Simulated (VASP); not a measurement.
Input of a VASP 6.6.1 run:

Contents of POSCAR:

```
HfMg3
1.0
    3.2593731462      0.0000000000      0.0000000000
    0.0000000000      5.4823070100      0.0000000000
    0.0000000000      0.0000000000      6.2408673061
Hf Mg
1 3
Direct
    0.5000000000      0.0000000000      0.1598820000
    0.5000000000      0.5000000000      0.8491830000
    0.0000000000      0.5000000000      0.3328500000
    0.0000000000      0.0000000000      0.6580850000
```

INCAR.step1

```
  PREC = Accurate
  ENCUT = 520
  EDIFF = 1E-8
  ISMEAR = 1
  SIGMA = 0.1
  LREAL = F
  LASPH = F
  NELM = 100
  ALGO = Normal
  ISIF = 2
  LWAVE = F
  LCHARG = T
  LNONCOLLINEAR = T
  MAGMOM = 0 0 0 0 0 0 0 0 0 0 0 0
  LSORBIT = T
  GGA_COMPAT = F
  LMAXMIX = 4
  GGA = PE
  IVDW = 2
```

The input KPOINTS.step1:

```
Automatic mesh
0
Gamma
  7 4 4
```

Contents of INCAR.step2:

```
  PREC = Accurate
  ENCUT = 520
  EDIFF = 1E-8
  ISMEAR = -5
  SIGMA = 0.1
  LREAL = F
  LASPH = F
  NELM = 100
  ALGO = Normal
  ISIF = 2
  LWAVE = F
  LCHARG = F
  LNONCOLLINEAR = T
  MAGMOM = 0 0 0 0 0 0 0 0 0 0 0 0
  LORBIT = 11
  LSORBIT = T
  GGA_COMPAT = F
  LMAXMIX = 4
  GGA = PE
  IVDW = 2
  NEDOS = 2001
  ICHARG = 11
```

File KPOINTS.step2:

```
Automatic mesh
0
Gamma
  11 6 6
```

Potentials or basis: VASP PAW PBE potentials, release 64 (Hf_pv, Mg).

The run is started by

```sh
$ cat potpaw_PBE.64/Hf_pv/POTCAR potpaw_PBE.64/Mg/POTCAR > POTCAR
$ cp INCAR.step1 INCAR
$ cp KPOINTS.step1 KPOINTS
$ mpirun -np 1 vasp_ncl > vasp.out
$ cp INCAR.step2 INCAR
$ cp KPOINTS.step2 KPOINTS
$ mpirun -np 1 vasp_ncl > vasp.out
```

Q: Estimate the Hirshfeld charges.

A: Hf -0.01; Mg +0.04, -0.03, -0.00 e.

Q: Predict the dispersion energy per atom.

A: -0.432 eV.

Run time: the VASP run behind this (4 atoms in its input) took 11 min on one MPI rank of Intel Xeon Platinum 8259CL (Skylake/Cascade Lake). The host was shared with other jobs.
